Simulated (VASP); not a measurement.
# BAs: convergence, Bader charges

BAs, F-43m (no. 216), 2 atoms in the cell. R2SCAN, Bader analysis of the density; PAW potentials As, B (PBE set). VASP 6.6.1.

Wanted: Bader charges within 0.02 e; Bader volumes within 2 %.

Bader charges: positive where electrons are lost; found after the run by Yu and Trinkle's weights, with regions from AECCAR0 + AECCAR2 (from CHGCAR where LAECHG is off, as in the naive input) and electrons from CHGCAR.

POSCAR:
```
BAs
1.0
    0.0000000000      2.3885000000      2.3885000000
    2.3885000000      0.0000000000      2.3885000000
    2.3885000000      2.3885000000      0.0000000000
As B
1 1
Direct
    0.7500000000      0.7500000000      0.7500000000
    0.0000000000      0.0000000000      0.0000000000
```

The series start from Fine FFT grid: 54 × 54 × 54; Cutoff ENCUT (eV): 500; k mesh: 8 × 8 × 8; PREC: Accurate. Each series keeps the choices made before it, and each single choice may use up half of a tolerance.

## Fine FFT grid

| Fine FFT grid | Bader charges, largest deviation (e) | Bader volumes, largest deviation against the largest value | SCF iterations | Time (s) |
|---|---|---|---|---|
| 30 × 30 × 30 | 0.033 | 0.52 % | 17 | 14 |
| 40 × 40 × 40 | 0.021 | 0.33 % | 17 | 15 |
| 54 × 54 × 54 | 0.010 | 0.15 % | 17 | 18 |
| 80 × 80 × 80 | 0.004 | 0.065 % | 17 | 22 |
| 108 × 108 × 108 (reference) | 0.000 | 0 % | 17 | 35 |

Chosen: 80 × 80 × 80, the loosest value from which every tighter one stays within half of the tolerance.

## Cutoff ENCUT (eV)

| Cutoff ENCUT (eV) | Bader charges, largest deviation (e) | Bader volumes, largest deviation against the largest value | SCF iterations | Time (s) |
|---|---|---|---|---|
| 300 | 0.044 | 0.66 % | 18 | 16 |
| 400 | 0.024 | 0.43 % | 17 | 15 |
| 500 | 0.021 | 0.39 % | 17 | 22 |
| 700 (reference) | 0.000 | 0 % | 16 | 28 |

Chosen: 700; the next looser run is off by more than half of the tolerance, so convergence isn't shown beyond this value.

## k mesh

| k mesh | Bader charges, largest deviation (e) | Bader volumes, largest deviation against the largest value | SCF iterations | Time (s) |
|---|---|---|---|---|
| 4 × 4 × 4 | 0.020 | 0.48 % | 15 | 14 |
| 6 × 6 × 6 | 0.004 | 0.081 % | 16 | 18 |
| 8 × 8 × 8 | 0.001 | 0.016 % | 16 | 28 |
| 10 × 10 × 10 | 0.000 | 0.0054 % | 16 | 35 |
| 14 × 14 × 14 (reference) | 0.000 | 0 % | 16 | 64 |

Chosen: 6 × 6 × 6.

## PREC

| PREC | Bader charges, largest deviation (e) | Bader volumes, largest deviation against the largest value | SCF iterations | Time (s) |
|---|---|---|---|---|
| Accurate | 0.000 | 0 % | 16 | 18 |
| Normal | 0.000 | 0 % | 16 | 16 |

Chosen: Accurate; no other choice that stays within half of the tolerance saves 30 % of the time.

## All choices together

| Input | Bader charges, largest deviation (e) | Bader volumes, largest deviation against the largest value | Time (s) |
|---|---|---|---|
| pseudo valence density as the reference, default grid (naive) | 0.161 | 3.4 % | 9.6 |
| chosen settings | 0.008 | 0.14 % | 18 |
| reference settings throughout | 0.000 | 0 % | 83 |

The chosen settings stay within the tolerance of the reference run, but the reference itself isn't shown to be converged in: Cutoff ENCUT (eV).

Values of the reference run: Bader charges: -0.1723, 0.1723 e; Bader volumes: 18.42, 8.835 Å³.

## The input

INCAR:
```
ALGO = Normal ; EDIFF = 1E-6
ENCUT = 700 ; ISMEAR = 0
KPAR = 2 ; LAECHG = T
LASPH = T ; LCHARG = T
LMIXTAU = T ; LORBIT = 11
LREAL = F ; LWAVE = F
METAGGA = R2SCAN ; NBANDS = 11
NELM = 120 ; NGXF = 80
NGYF = 80 ; NGZF = 80
PREC = Accurate ; SIGMA = 0.02
```

KPOINTS:
```
Automatic mesh
0
Gamma
  6 6 6
  0 0 0
```

Commands:
```
cat potpaw_PBE.64/As/POTCAR potpaw_PBE.64/B/POTCAR > POTCAR
mpirun -np 2 vasp_std > vasp.out
# then, outside VASP: Bader regions from AECCAR0 + AECCAR2, electrons from CHGCAR
```

Limits: the charges usually drift with the spacing of the fine grid, so the finest grid run can still be off by some thousandths to hundredths of an electron.

The chosen input took VASP 6.6.1 18 s on 2 cores (Intel Xeon 6975P-C (Granite Rapids)), a shared host.

## An input that fails: density file switched off

It ends without the result that was asked for.

Changes against the starting input:
```
- LCHARG = True
+ LCHARG = False
```
